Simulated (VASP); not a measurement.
# TiPd (Pm-3m) in VASP: a series of runs

The runs below take TiPd through single point, relaxation of cell and atoms, with LDA, PBEsol+D3(BJ), PBEsol.

Everything below comes from runs of VASP 6.6.1. Logs are shortened: lines on timing, memory, paths and dates and some standing lists are left out, and cuts for length are marked.

## (1) The cell of the first run

Symmetry: Pm-3m, No. 221, cubic system. The conventional cell has a = 3.103 Å, b = 3.103 Å, c = 3.103 Å, α = 90.00°, β = 90.00°, γ = 90.00°. Ti (site symmetry m-3m) has 8 Pd at 2.69 Å and 6 Ti at 3.10 Å within 3.5 Å. Within 3.5 Å of Pd (site symmetry m-3m) lie 8 Ti at 2.69 Å and 6 Pd at 3.10 Å.

## (2) Single point, LDA

File INCAR:

```
PREC     = Accurate       # precision mode
ENCUT    = 500            # plane-wave cutoff, eV
EDIFF    = 1E-6           # SCF threshold, eV
ISMEAR   = -1             # smearing method
SIGMA    = 0.1            # smearing width, eV
LREAL    = False          # projectors in reciprocal space
LASPH    = True           # aspherical terms in the spheres
NELM     = 120            # most SCF steps
ALGO     = Normal         # electronic algorithm
ISIF     = 2              # what is computed and relaxed
LWAVE    = False          # write WAVECAR
LCHARG   = False          # write CHGCAR
GGA      = CA             # functional
NBANDS   = 18             # bands
GGA_COMPAT= False
```

File KPOINTS:

```
Automatic mesh
0
Gamma
  9 9 9
```

File POSCAR:

```
TiPd
1.0
    3.1027370236      0.0000000000      0.0000000000
    0.0000000000      3.1027370236      0.0000000000
    0.0000000000      0.0000000000      3.1027370236
Ti Pd
1 1
Direct
    0.5000000000      0.5000000000      0.5000000000
    0.0000000000      0.0000000000      0.0000000000
```

Potentials or basis: VASP PAW LDA potentials, release 64 (Ti_sv, Pd).

The run is started by

```sh
cat potpaw_LDA.64/Ti_sv/POTCAR potpaw_LDA.64/Pd/POTCAR > POTCAR
mpirun -np 1 vasp_std > vasp.out
```

OUTCAR:

```text
PREC = Accurate
   ENCUT = 500
   EDIFF = 1E-6
   ISMEAR = -1
   LREAL = False
   LASPH = True
   NELM = 120
   ISIF = 2
   GGA = CA

 ion  position               nearest neighbor table
   1  0.500  0.500  0.500-   2 2.69   2 2.69   2 2.69   2 2.69   2 2.69   2 2.69   2 2.69   2 2.69

   2  0.000  0.000  0.000-   1 2.69   1 2.69   1 2.69   1 2.69   1 2.69   1 2.69   1 2.69   1 2.69

  LATTYP: Found a simple cubic cell.
 ALAT       =     3.1027370236

  Lattice vectors:

 A1 = (   3.1027370236,   0.0000000000,   0.0000000000)
 A2 = (   0.0000000000,   3.1027370236,   0.0000000000)
 A3 = (   0.0000000000,   0.0000000000,   3.1027370236)

Analysis of symmetry for initial positions (statically):
=====================================================================
 Subroutine PRICEL returns:
 Original cell was already a primitive cell.

 Routine SETGRP: Setting up the symmetry group for a
 simple cubic supercell.

 Subroutine GETGRP returns: Found 48 space group operations
 (whereof 48 operations were pure point group operations)
 out of a pool of 48 trial point group operations.

The static configuration has the point symmetry O_h .

Analysis of symmetry for dynamics (positions and initial velocities):
=====================================================================
 Subroutine PRICEL returns:
 Original cell was already a primitive cell.

 Routine SETGRP: Setting up the symmetry group for a
 simple cubic supercell.

 Subroutine GETGRP returns: Found 48 space group operations
 (whereof 48 operations were pure point group operations)
 out of a pool of 48 trial point group operations.

The dynamic configuration has the point symmetry O_h .

 Subroutine INISYM returns: Found 48 space group operations
 (whereof 48 operations are pure point group operations),
 and found     1 'primitive' translations

----------------------------------------------------------------------------------------

                                     Primitive cell

  volume of cell :      29.8700

  direct lattice vectors                    reciprocal lattice vectors
     3.102737024  0.000000000  0.000000000     0.322296086  0.000000000  0.000000000
     0.000000000  3.102737024  0.000000000     0.000000000  0.322296086  0.000000000
     0.000000000  0.000000000  3.102737024     0.000000000  0.000000000  0.322296086

  length of vectors
     3.102737024  3.102737024  3.102737024     0.322296086  0.322296086  0.322296086

  position of ions in fractional coordinates (direct lattice)
     0.500000000  0.500000000  0.500000000
     0.000000000  0.000000000  0.000000000

  ion indices of the primitive-cell ions
   primitive index   ion index
                 1           1
                 2           2

----------------------------------------------------------------------------------------

 KPOINTS: Automatic mesh

Automatic generation of k-mesh.
 Grid dimensions read from file:
 generate k-points for:    9    9    9

 Generating k-lattice:

  Cartesian coordinates                     Fractional coordinates (reciprocal lattice)
     0.035810676  0.000000000  0.000000000     0.111111111  0.000000000  0.000000000
     0.000000000  0.035810676  0.000000000     0.000000000  0.111111111  0.000000000
     0.000000000  0.000000000  0.035810676     0.000000000  0.000000000  0.111111111

  Length of vectors
     0.035810676  0.035810676  0.035810676

  Shift w.r.t. Gamma in fractional coordinates (k-lattice)
     0.000000000  0.000000000  0.000000000

 Subroutine IBZKPT returns following result:
 ===========================================

 Found     35 irreducible k-points:

 Following reciprocal coordinates:
            Coordinates               Weight
  0.000000  0.000000  0.000000      1.000000
  0.111111  0.000000  0.000000      6.000000
  0.222222  0.000000  0.000000      6.000000
  0.333333  0.000000  0.000000      6.000000
  0.444444  0.000000  0.000000      6.000000
  0.111111  0.111111  0.000000     12.000000
[... 16 lines left out ...]
  0.333333  0.333333  0.111111     24.000000
  0.444444  0.333333  0.111111     48.000000
 [... further k-points ...]
   k-points           NKPTS =     35   k-points in BZ     NKDIM =     35   number of bands    NBANDS=     18
   number of dos      NEDOS =    301   number of ions     NIONS =      2
   total plane-waves  NPLWV =  13824
   dimension x,y,z NGX =    24 NGY =   24 NGZ =   24
   dimension x,y,z NGXF=    48 NGYF=   48 NGZF=   48
   ions per type =               1   1
   NGX,Y,Z   is equivalent  to a cutoff of  12.86, 12.86, 12.86 a.u.
   NGXF,Y,Z  is equivalent  to a cutoff of  25.72, 25.72, 25.72 a.u.
 SYSTEM =  unknown system
   PREC   = accura    normal or accurate (medium, high low for compatibility)
   ISTART =      0    job   : 0-new  1-cont  2-samecut
   ICHARG =      2    charge: 1-file 2-atom 10-const
   ISPIN  =      1    spin polarized calculation?
   LNONCOLLINEAR =      F non collinear calculations
   LSORBIT =      F    spin-orbit coupling
   LASPH  =      T    aspherical Exc in radial PAW
   ENCUT  =  500.0 eV  36.75 Ry    6.06 a.u.   5.66  5.66  5.66*2*pi/ulx,y,z
   NELM   =    120;   NELMIN=  2; NELMDL= -5     # of ELM steps
   EDIFF  = 0.1E-05   stopping-criterion for ELM
   LREAL  =      F    real-space projection
   EDIFFG = 0.1E-04   stopping-criterion for IOM
   NSW    =      0    number of steps for IOM
   IBRION =     -1    ionic relax: 0-MD 1-quasi-New 2-CG
   NFREE  =      0    steps in history (QN), initial steepest desc. (CG)
   ISIF   =      2    stress and relaxation
   ISYM   =      2    0-nonsym 1-usesym 2-fastsym
   POTIM  = 0.5000    time-step for ionic-motion
   TEBEG  =    0.0;   TEEND  =   0.0 temperature during run
   PSTRESS=    0.0 pullay stress
   NELECT =      22.0000    total number of electrons
   NUPDOWN=      -1.0000    fix difference up-down
   EMIN   =  10.00;   EMAX   =-10.00  energy-range for DOS
   EFERMI =   0.00;   METHOD = LEGACY
   ISMEAR =    -1;   SIGMA  =   0.10  broadening in eV -4-tet -1-fermi 0-gaus
   EFERMI_NEDOS =   21; number of points for ismear=-14 and -15
   IALGO  =     38    algorithm
   IMIX   =      4    mixing-type and parameters
     AMIX     =   0.40;   BMIX     =  1.00
     AMIX_MAG =   1.60;   BMIX_MAG =  1.00
  volume/ion in A,a.u.               =      14.93       100.79
  Fermi-wavevector in a.u.,A,eV,Ry     =   1.478441  2.793849 29.739461  2.185789
  Thomas-Fermi vector in A             =   2.592722
   LORBIT       =      0    0 simple, 1 ext, 2 COOP (PROOUT), +10 PAW based schemes
   GGA     = CA    functional components
   LHFCALC =     F    Hartree Fock is set to
   AEXX    =    0.0000 exact exchange contribution
   IVDW    =     0    specifies the selected vdW correction
   LEPSILON=     F    determine dielectric tensor
   LRPA    =     F    only Hartree local field effects (RPA)
 non-spin polarized calculation
  energy-cutoff  :      500.00
  volume of cell :       29.87
 maximum number of plane-waves:       776
 NGX is ok and might be reduce to    24
   NGX = 11   NGY = 11   NGZ = 11

 number of electron      22.0000007 magnetization

 Free energy of the ion-electron system (eV)
  ---------------------------------------------------
  ext. energy  EPLUGINS =         0.00000000
  ---------------------------------------------------
  free energy    TOTEN  =       -16.06431951 eV

  energy without entropy =      -15.96352617  energy(sigma->0) =      -16.01392284

 E-fermi :  10.4910     XC(G=0): -12.9976

 val. band max:       10.4848414088   @ k =   0.3333   0.2222   0.0000
 cond. band min:      10.4958520460   @ k =   0.3333   0.3333   0.0000
 fundamental gap:      0.0110106373
 Fermi energy:        10.4909688702

 k-point     1 :       0.0000    0.0000    0.0000
  band No.  band energies     occupation
      1     -46.2254      2.00000
      2     -22.7540      2.00000
      3     -22.7540      2.00000
      4     -22.7540      2.00000
      5       2.8109      2.00000
      6       4.8623      2.00000
[... 10 lines left out ...]
     17      18.8251      0.00000
     18      18.8251      0.00000

 k-point     2 :       0.1111    0.0000    0.0000
  band No.  band energies     occupation
      1     -46.2228      2.00000
      2     -22.7799      2.00000
      3     -22.7527      2.00000
      4     -22.7527      2.00000
      5       3.0483      2.00000
      6       4.9519      2.00000
[... 10 lines left out ...]
     17      19.4406      0.00000
     18      19.4406      0.00000

 k-point     3 :       0.2222    0.0000    0.0000
  band No.  band energies     occupation
      1     -46.2163      2.00000
      2     -22.8450      2.00000
      3     -22.7494      2.00000
      4     -22.7494      2.00000
      5       3.7112      2.00000
      6       5.2001      2.00000
[... 10 lines left out ...]
     17      20.9692      0.00000
     18      20.9692      0.00000

 k-point     4 :       0.3333    0.0000    0.0000
  band No.  band energies     occupation
      1     -46.2088      2.00000
      2     -22.9184      2.00000
      3     -22.7457      2.00000
      4     -22.7457      2.00000
      5       4.6005      2.00000
      6       5.5333      2.00000
[... 375 lines left out ...]
      4     -22.7576      2.00000
      5       5.4392      2.00000
      6       5.6411      2.00000
[... 10 lines left out ...]
     17      20.7954      0.00000
     18      22.6208      0.00000

 k-point    23 :       0.3333    0.3333    0.1111
  band No.  band energies     occupation
      1     -46.1924      2.00000
      2     -22.8968      2.00000
      3     -22.8886      2.00000
      4     -22.7550      2.00000
      5       5.1784      2.00000
      6       5.5265      2.00000
[... 10 lines left out ...]
     17      18.5684      0.00000
     18      22.3642      0.00000

 k-point    24 :       0.4444    0.3333    0.1111
  band No.  band energies     occupation
      1     -46.1882      2.00000
      2     -22.9359      2.00000
      3     -22.8862      2.00000
      4     -22.7509      2.00000
      5       5.1342      2.00000
      6       5.4057      2.00000
[... 10 lines left out ...]
     17      19.1089      0.00000
     18      20.7597      0.00000

 [... further k-points ...]

------------------------ aborting loop because EDIFF is reached ----------------------------------------

  FORCE on cell =-STRESS in cart. coord.  units (eV):
  Direction    XX          YY          ZZ          XY          YZ          ZX
  --------------------------------------------------------------------------------------
  -------------------------------------------------------------------------------------
  Total        0.0622389      0.0622389      0.0622389      0.0000000     -0.0000000     -0.0000000
  in kB        3.3383954      3.3383954      3.3383954      0.0000000     -0.0000000     -0.0000000
  external PRESSURE =       3.3383954 kB  Pullay stress =       0.0000000 kB

 VOLUME and BASIS-vectors are now :
 -----------------------------------------------------------------------------
  energy-cutoff  :      500.00
  volume of cell :       29.87
      direct lattice vectors                 reciprocal lattice vectors
     3.102737024  0.000000000  0.000000000     0.322296086  0.000000000  0.000000000
     0.000000000  3.102737024  0.000000000     0.000000000  0.322296086  0.000000000
     0.000000000  0.000000000  3.102737024     0.000000000  0.000000000  0.322296086

 POSITION                                       TOTAL-FORCE (eV/Angst)
 -----------------------------------------------------------------------------------
      1.55137      1.55137      1.55137         0.000000      0.000000      0.000000
      0.00000      0.00000      0.00000         0.000000      0.000000      0.000000
 -----------------------------------------------------------------------------------
    total drift:                                0.000000      0.000000     -0.000000

  FREE ENERGIE OF THE ION-ELECTRON SYSTEM (eV)
  ---------------------------------------------------
  free  energy   TOTEN  =       -16.0643195076 eV

  energy  without entropy=      -15.9635261667  energy(sigma->0) =      -16.01392284
```

Run time: 15 s. Hardware: 1 thread of Intel Xeon 8259CL, shared host; peak memory 0.14 GiB.

What came out:

```
Free energy            : -16.0643 eV
Pressure               : 0.3 GPa
Band gap on the k mesh : zero (bands 11 and 12 overlap by 1.83 eV)
```

## (3) Single point, PBEsol+D3(BJ)

This run uses another cell than the first one, of 14.79 Å³/atom.

File INCAR:

```
ALGO = Normal
EDIFF = 1E-6
ENCUT = 500
GGA = PS
GGA_COMPAT = False
ISIF = 2
ISMEAR = -1
IVDW = 12
LASPH = True
LCHARG = False
LREAL = False
LWAVE = False
NBANDS = 18
NELM = 120
PREC = Accurate
SIGMA = 0.1
```

File KPOINTS:

```
k-points
0
Gamma
  9 9 9
```

File POSCAR:

```
TiPd
1.0
    3.0926887249      0.0000000000      0.0000000000
    0.0000000000      3.0926887249      0.0000000000
    0.0000000000      0.0000000000      3.0926887249
Ti Pd
1 1
Direct
    0.5000000000      0.5000000000      0.5000000000
    0.0000000000      0.0000000000      0.0000000000
```

Potentials or basis: VASP PAW PBE potentials, release 64 (Ti_sv, Pd).

The run is started by

```sh
cat potpaw_PBE.64/Ti_sv/POTCAR potpaw_PBE.64/Pd/POTCAR > POTCAR
mpirun -np 1 vasp_std > vasp.out
```

Run time: 18 s. Hardware: 1 thread of Intel Xeon 8259CL, shared host; peak memory 0.16 GiB.

It converged, with:

| Quantity | Value |
| --- | --- |
| Free energy | -16.6026 eV |
| Pressure | -0.1 GPa |
| Band gap on the k mesh | zero (bands 11 and 12 overlap by 1.86 eV) |
| Dispersion energy per atom | -0.660 eV |

Levels at points of the mesh, in eV from the Fermi level:
```
           k point  band 8  band 9  band 10  band 11  band 12  band 13  band 14  band 15
(0.00, 0.00, 0.00)   -3.31   -3.31    -3.31     0.49     0.49     2.38     2.38     2.38
```

Caveat: the PAW data sets were made with another functional, which shifts forces and pressure a little.

(Part 1 of 3 ends here.)

The gap in the log of VASP goes by the Fermi energy; the results here count the filled bands.